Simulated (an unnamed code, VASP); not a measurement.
## AlRu in two plane-wave programs

Wanted: the spread between two codes on one cell, functional and k mesh. The cell is taken from a series of runs on this material, whose earlier steps may have relaxed, scaled, displaced or heated it; both programs get it as it stands.

Calculated with the unnamed code; plane waves, with VASP 6.6.1 beside it; LDA.

## 1. The starting structure

The structure is tetragonal, space group P4/mmm (No. 123). Conventional cell: a = 2.973 Å, b = 2.973 Å, c = 2.895 Å, α = 90.00°, β = 90.00°, γ = 90.00°. Nearest to Al lie 8 Ru at 2.55 Å. Nearest to Ru lie 8 Al at 2.55 Å. Farther neighbours are not listed.

## 2. VASP: zone-centre phonons, LDA

Second derivatives magnify differences that forces hide, and they need a tight electronic threshold.

Lines of VASP's logs that name or quote its potential files are left out.

File INCAR:

```
SYSTEM = AlRu
PREC = Accurate
ENCUT = 500
EDIFF = 1E-08
NELM = 120
ISMEAR = 1
SIGMA = 0.2
LREAL = .FALSE.
ALGO = Normal
GGA = CA
NBANDS = 14
LASPH = .TRUE.
LORBIT = 11
LWAVE = .FALSE.
LCHARG = .FALSE.
ISIF = 2
IBRION = 8
GGA_COMPAT = .FALSE.
KPAR = 2
```

File POSCAR:

```
AlRu
1.0
    2.9732913917      0.0000000000      0.0000000000
    0.0000000000      2.9732913917      0.0000000000
    0.0000000000      0.0000000000      2.8945655952
Al Ru
1 1
Direct
    0.0000000000      0.0000000000      0.0000000000
    0.5000000000      0.5000000000      0.5000000000
```

File KPOINTS:

```
Automatic mesh
0
Gamma
16 16 16
0 0 0
```

PAW data sets: Al and Ru_pv (LDA family, release 64).

Launch:

```
$ mpirun -np 2 vasp_std
```

Numbers of over 12 decimals in the logs are rounded to 6 here.

Output:

```text
[banner, memory and clock lines left out]
running    2 mpi-ranks, on    1 nodes
 distrk:  each k-point on    1 cores,    2 groups
 distr:  one band on    1 cores,    1 groups

 POSCAR found type information on POSCAR AlRu
 POSCAR found :  2 types and       2 ions
 LDA part: xc-table for (Slater(with rela. corr.)+CA(PZ))
 , standard interpolation
 POSCAR, INCAR and KPOINTS ok, starting setup
 FFT: planning ... GRIDC
 FFT: planning ... GRID_SOFT
 FFT: planning ... GRID
 WAVECAR not read
 entering main loop
       N       E                     dE             d eps       ncg     rms          rms(c)
DAV:   1     0.112648600041E+03    0.11265E+03   -0.93102E+03 11684   0.111E+03
DAV:   2    -0.149688861537E+02   -0.12762E+03   -0.12183E+03 12552   0.318E+02
DAV:   3    -0.168582991280E+02   -0.18894E+01   -0.18796E+01 13734   0.410E+01
DAV:   4    -0.168724324725E+02   -0.14133E-01   -0.14130E-01 14502   0.359E+00
DAV:   5    -0.168726672217E+02   -0.23475E-03   -0.23469E-03 14380   0.387E-01    0.136E+01
DAV:   6    -0.162616308299E+02    0.61104E+00   -0.25470E+00 11994   0.185E+01    0.251E+00
DAV:   7    -0.161917649723E+02    0.69866E-01   -0.19961E-01 12114   0.531E+00    0.235E+00
DAV:   8    -0.161717082746E+02    0.20057E-01   -0.21608E-02 14124   0.113E+00    0.206E-01
DAV:   9    -0.161715604598E+02    0.14781E-03   -0.71738E-04 14326   0.154E-01    0.133E-01
DAV:  10    -0.161715432541E+02    0.17206E-04   -0.38671E-05 13694   0.741E-02    0.150E-02
DAV:  11    -0.161715421733E+02    0.10807E-05   -0.46132E-06 14680   0.262E-02    0.677E-03
DAV:  12    -0.161715420911E+02    0.82251E-07   -0.11079E-07 13944   0.327E-03    0.413E-04
DAV:  13    -0.161715420925E+02   -0.14002E-08   -0.31106E-09 10790   0.505E-04
   1 F= -.16171542E+02 E0= -.16171103E+02  d E =-.131597E-02
 Linear response reoptimize wavefunctions to high precision
DAV:   1    -0.161715420925E+02   -0.30241E-10   -0.27284E-10 11038   0.154E-04
 Linear response DOF=           4
 Linear response progress:
  Degree of freedom:   1/  4
       N       E                     dE             d eps       ncg     rms          rms(c)
RMM:   1    -0.687456594282E-02   -0.68746E-02    0.54091E-03 37198   0.118E+00
RMM:   2    -0.637231256487E-02    0.50225E-03   -0.43398E-04 30501   0.155E-01    0.651E-02
RMM:   3    -0.629606028922E-02    0.76252E-04   -0.20789E-04 30025   0.871E-02    0.302E-02
RMM:   4    -0.636237645681E-02   -0.66316E-04   -0.10121E-04 31969   0.572E-02    0.737E-03
RMM:   5    -0.636496794163E-02   -0.25915E-05   -0.29922E-06 30634   0.161E-02    0.201E-03
RMM:   6    -0.636909078640E-02   -0.41228E-05   -0.31417E-07 34785   0.451E-03    0.772E-04
RMM:   7    -0.636736707565E-02    0.17237E-05   -0.29974E-08 33023   0.133E-03    0.107E-04
RMM:   8    -0.636748679295E-02   -0.11972E-06   -0.25751E-09 34432   0.333E-04    0.823E-05
RMM:   9    -0.636756917701E-02   -0.82384E-07   -0.17280E-09 36792   0.910E-05    0.162E-05
RMM:  10    -0.636757496968E-02   -0.57927E-08   -0.10295E-09 35798   0.359E-05    0.345E-06
 first order change of Fermi-energy   0.14479E-03
 force on displaced ion       1 direction 1 :  -8.761   0.000   0.000
 Linear response progress:
  Degree of freedom:   2/  4
       N       E                     dE             d eps       ncg     rms          rms(c)
RMM:   1    -0.631140940790E-02   -0.63114E-02    0.32093E-03 20735   0.109E+00
RMM:   2    -0.586496498618E-02    0.44644E-03   -0.36001E-04 16807   0.140E-01    0.602E-02
RMM:   3    -0.581257836720E-02    0.52387E-04   -0.15206E-04 16696   0.762E-02    0.289E-02
RMM:   4    -0.587537292773E-02   -0.62795E-04   -0.81814E-05 17747   0.524E-02    0.682E-03
RMM:   5    -0.587877197233E-02   -0.33990E-05   -0.22318E-06 17040   0.141E-02    0.174E-03
RMM:   6    -0.588159524612E-02   -0.28233E-05   -0.18263E-07 19455   0.365E-03    0.663E-04
RMM:   7    -0.588034509415E-02    0.12502E-05   -0.18136E-08 18168   0.107E-03    0.947E-05
RMM:   8    -0.588045506980E-02   -0.10998E-06   -0.22737E-09 19089   0.278E-04    0.672E-05
RMM:   9    -0.588054034243E-02   -0.85273E-07   -0.31089E-10 20244   0.789E-05    0.156E-05
RMM:  10    -0.588053991705E-02    0.42538E-09   -0.61107E-10 19913   0.251E-05    0.267E-06
 first order change of Fermi-energy  -0.23842E-03
 force on displaced ion       1 direction 3 :  -0.000  -0.000  -8.412
 Linear response progress:
  Degree of freedom:   3/  4
       N       E                     dE             d eps       ncg     rms          rms(c)
RMM:   1    -0.532950908088E+00   -0.53295E+00    0.41951E+00 21414   0.642E+01
RMM:   2    -0.642515188606E+00   -0.10956E+00   -0.11924E-01 30292   0.306E+00    0.160E-01
RMM:   3    -0.642735135105E+00   -0.21995E-03   -0.21153E-03 35026   0.360E-01    0.904E-02
RMM:   4    -0.642317914694E+00    0.41722E-03   -0.21918E-04 35226   0.137E-01    0.206E-02
RMM:   5    -0.642241910066E+00    0.76005E-04   -0.17141E-05 37608   0.346E-02    0.102E-02
RMM:   6    -0.642183225446E+00    0.58685E-04   -0.16809E-06 38040   0.102E-02    0.706E-04
RMM:   7    -0.642185259373E+00   -0.20339E-05   -0.18199E-07 39881   0.233E-03    0.345E-04
RMM:   8    -0.642188195879E+00   -0.29365E-05   -0.15116E-07 40002   0.816E-04    0.115E-04
RMM:   9    -0.642189119532E+00   -0.92365E-06   -0.82383E-08 40945   0.408E-04    0.575E-05
RMM:  10    -0.642190133756E+00   -0.10142E-05   -0.62736E-08 41021   0.263E-04    0.714E-06
RMM:  11    -0.642190110020E+00    0.23736E-07   -0.49637E-08 44984   0.155E-04    0.394E-06
RMM:  12    -0.642190043124E+00    0.66896E-07   -0.35622E-08 44103   0.115E-04    0.147E-06
RMM:  13    -0.642190010248E+00    0.32876E-07   -0.27150E-08 44576   0.933E-05    0.843E-07
RMM:  14    -0.642190012859E+00   -0.26109E-08   -0.17569E-08 44384   0.812E-05    0.663E-07
 first order change of Fermi-energy   0.78181E-03
 force on displaced ion       2 direction 1 :  -8.755   0.000   0.000
 Linear response progress:
  Degree of freedom:   4/  4
       N       E                     dE             d eps       ncg     rms          rms(c)
RMM:   1    -0.528692754789E+00   -0.52869E+00    0.40941E+00 11984   0.639E+01
RMM:   2    -0.636888668851E+00   -0.10820E+00   -0.11713E-01 16851   0.302E+00    0.153E-01
RMM:   3    -0.637011504288E+00   -0.12284E-03   -0.21434E-03 19405   0.358E-01    0.860E-02
RMM:   4    -0.636502801035E+00    0.50870E-03   -0.21041E-04 19552   0.135E-01    0.207E-02
RMM:   5    -0.636432066396E+00    0.70735E-04   -0.16036E-05 20549   0.334E-02    0.915E-03
RMM:   6    -0.636389231871E+00    0.42835E-04   -0.16862E-06 21106   0.970E-03    0.906E-04
RMM:   7    -0.636390558076E+00   -0.13262E-05   -0.38862E-07 21608   0.228E-03    0.378E-04
RMM:   8    -0.636392213710E+00   -0.16556E-05    0.57855E-08 22237   0.846E-04    0.154E-04
RMM:   9    -0.636392877777E+00   -0.66407E-06    0.16383E-07 22117   0.441E-04    0.673E-05
RMM:  10    -0.636394134255E+00   -0.12565E-05    0.11324E-07 22750   0.274E-04    0.778E-06
RMM:  11    -0.636394008196E+00    0.12606E-06    0.36114E-08 24415   0.156E-04    0.390E-06
RMM:  12    -0.636393951510E+00    0.56685E-07    0.72424E-09 24337   0.117E-04    0.853E-07
RMM:  13    -0.636393929961E+00    0.21550E-07   -0.56789E-09 24778   0.950E-05    0.934E-07
RMM:  14    -0.636393942750E+00   -0.12789E-07   -0.15343E-08 23884   0.838E-05    0.409E-07
RMM:  15    -0.636393949030E+00   -0.62805E-08   -0.18672E-08 24104   0.773E-05    0.140E-07
 first order change of Fermi-energy   0.21822E-02
 force on displaced ion       2 direction 3 :  -0.000  -0.000  -8.417
 Linear response finished
```

OUTCAR, selected parts (step 2):

```text
ion  position               nearest neighbor table
   1  0.000  0.000  0.000-   2 2.55   2 2.55   2 2.55   2 2.55   2 2.55   2 2.55   2 2.55   2 2.55

  LATTYP: Found a simple tetragonal cell.
 ALAT       =     2.9732913917
 C/A-ratio  =     0.9735223407

 Subroutine GETGRP returns: Found 16 space group operations
 (whereof 16 operations were pure point group operations)

The static configuration has the point symmetry D_4h.

 Found    405 irreducible k-points:

   k-points           NKPTS =    405   k-points in BZ     NKDIM =    405   number of bands    NBANDS=     14

   dimension x,y,z NGX =    24 NGY =   24 NGZ =   24
   dimension x,y,z NGXF=    48 NGYF=   48 NGZF=   48

   ENCUT  =  500.0 eV  36.75 Ry    6.06 a.u.   5.42  5.42  5.28*2*pi/ulx,y,z

   NELECT =      17.0000    total number of electrons

 k-points in reciprocal lattice and weights: Automatic mesh
   0.00000000  0.00000000  0.00000000       0.000
   0.06250000  0.00000000  0.00000000       0.001
   0.12500000  0.00000000  0.00000000       0.001
   0.18750000  0.00000000  0.00000000       0.001
   0.25000000  0.00000000  0.00000000       0.001
   0.31250000  0.00000000  0.00000000       0.001
   0.37500000  0.00000000  0.00000000       0.001
   0.43750000  0.00000000  0.00000000       0.001
   0.50000000  0.00000000  0.00000000       0.000
[...]
0.50000000  0.43750000  0.50000000       0.001
   0.50000000  0.50000000  0.50000000       0.000

 average (electrostatic) potential at core
       1 -66.0960       2 -67.7939

  Total        0.1021870      0.1021870      0.9329817      0.0000000      0.0000000      0.0000000
  in kB        6.3980528      6.3980528     58.4151350      0.0000000      0.0000000      0.0000000
  external PRESSURE =      23.7370802 kB  Pullay stress =       0.0000000 kB

  energy-cutoff  :      500.00
  volume of cell :       25.59
      direct lattice vectors                 reciprocal lattice vectors
     2.973291392  0.000000000  0.000000000     0.336327614  0.000000000  0.000000000
     0.000000000  2.973291392  0.000000000     0.000000000  0.336327614  0.000000000
     0.000000000  0.000000000  2.894565595     0.000000000  0.000000000  0.345474983

 POSITION                                       TOTAL-FORCE (eV/Angst)
 -----------------------------------------------------------------------------------
      0.00000      0.00000      0.00000         0.000000      0.000000      0.000000
      1.48665      1.48665      1.44728         0.000000      0.000000      0.000000
 -----------------------------------------------------------------------------------
    total drift:                                0.000000     -0.000000     -0.000000

 Eigenvectors and eigenvalues of the dynamical matrix
 ----------------------------------------------------

   1 f  =   10.026598 THz    62.998974 2PiTHz  334.451313 cm-1    41.466659 meV
             X         Y         Z           dx          dy          dz
      0.000000  0.000000  0.000000    -0.888492    0.000000   -0.000000
      1.486646  1.486646  1.447283     0.458892   -0.000000    0.000000

   2 f  =   10.026598 THz    62.998974 2PiTHz  334.451313 cm-1    41.466659 meV
             X         Y         Z           dx          dy          dz
      0.000000  0.000000  0.000000     0.000000    0.888492   -0.000000
      1.486646  1.486646  1.447283     0.000000   -0.458892    0.000000

   3 f  =    9.826145 THz    61.739490 2PiTHz  327.764916 cm-1    40.637652 meV
             X         Y         Z           dx          dy          dz
      0.000000  0.000000  0.000000     0.000000   -0.000000   -0.888371
      1.486646  1.486646  1.447283    -0.000000   -0.000000    0.459126

   4 f/i=    0.001100 THz     0.006913 2PiTHz    0.036699 cm-1     0.004550 meV
             X         Y         Z           dx          dy          dz
      0.000000  0.000000  0.000000    -0.000000    0.000000    0.459126
      1.486646  1.486646  1.447283     0.000000    0.000000    0.888371

   5 f/i=    0.001519 THz     0.009544 2PiTHz    0.050669 cm-1     0.006282 meV
             X         Y         Z           dx          dy          dz
      0.000000  0.000000  0.000000     0.000000   -0.458892    0.000000
      1.486646  1.486646  1.447283     0.000000   -0.888492    0.000000

   6 f/i=    0.001519 THz     0.009544 2PiTHz    0.050669 cm-1     0.006282 meV
             X         Y         Z           dx          dy          dz
      0.000000  0.000000  0.000000     0.458892   -0.000000    0.000000
      1.486646  1.486646  1.447283     0.888492    0.000000    0.000000

 ELASTIC MODULI CONTR FROM IONIC RELAXATION (kBar)
 Direction    XX          YY          ZZ          XY          YZ          ZX
 --------------------------------------------------------------------------------
 XX           0.0000      0.0000      0.0000      0.0000      0.0000      0.0000
 YY           0.0000      0.0000      0.0000      0.0000      0.0000      0.0000
 ZZ           0.0000      0.0000      0.0000      0.0000      0.0000      0.0000
 XY           0.0000      0.0000      0.0000      0.0000      0.0000      0.0000
 YZ           0.0000      0.0000      0.0000      0.0000      0.0000      0.0000
 ZX           0.0000      0.0000      0.0000      0.0000      0.0000      0.0000
 --------------------------------------------------------------------------------
```

(Part 1 of 2 ends here.)

[Lines on the potential files, build, host, timing and source positions are cut from VASP's logs without a mark.]

[Logs are printed without paths, hosts, clocks, repeated set-up lines and the standing remarks that a program may print on its own settings, such as how far it seeks lower states.]

[Hosts, paths, dates, database ids (printed as entryN), source tags and the programs' standing remarks are cut or masked in the printed files.]

[VASP runs that did not converge can be left out without a line of their own.]
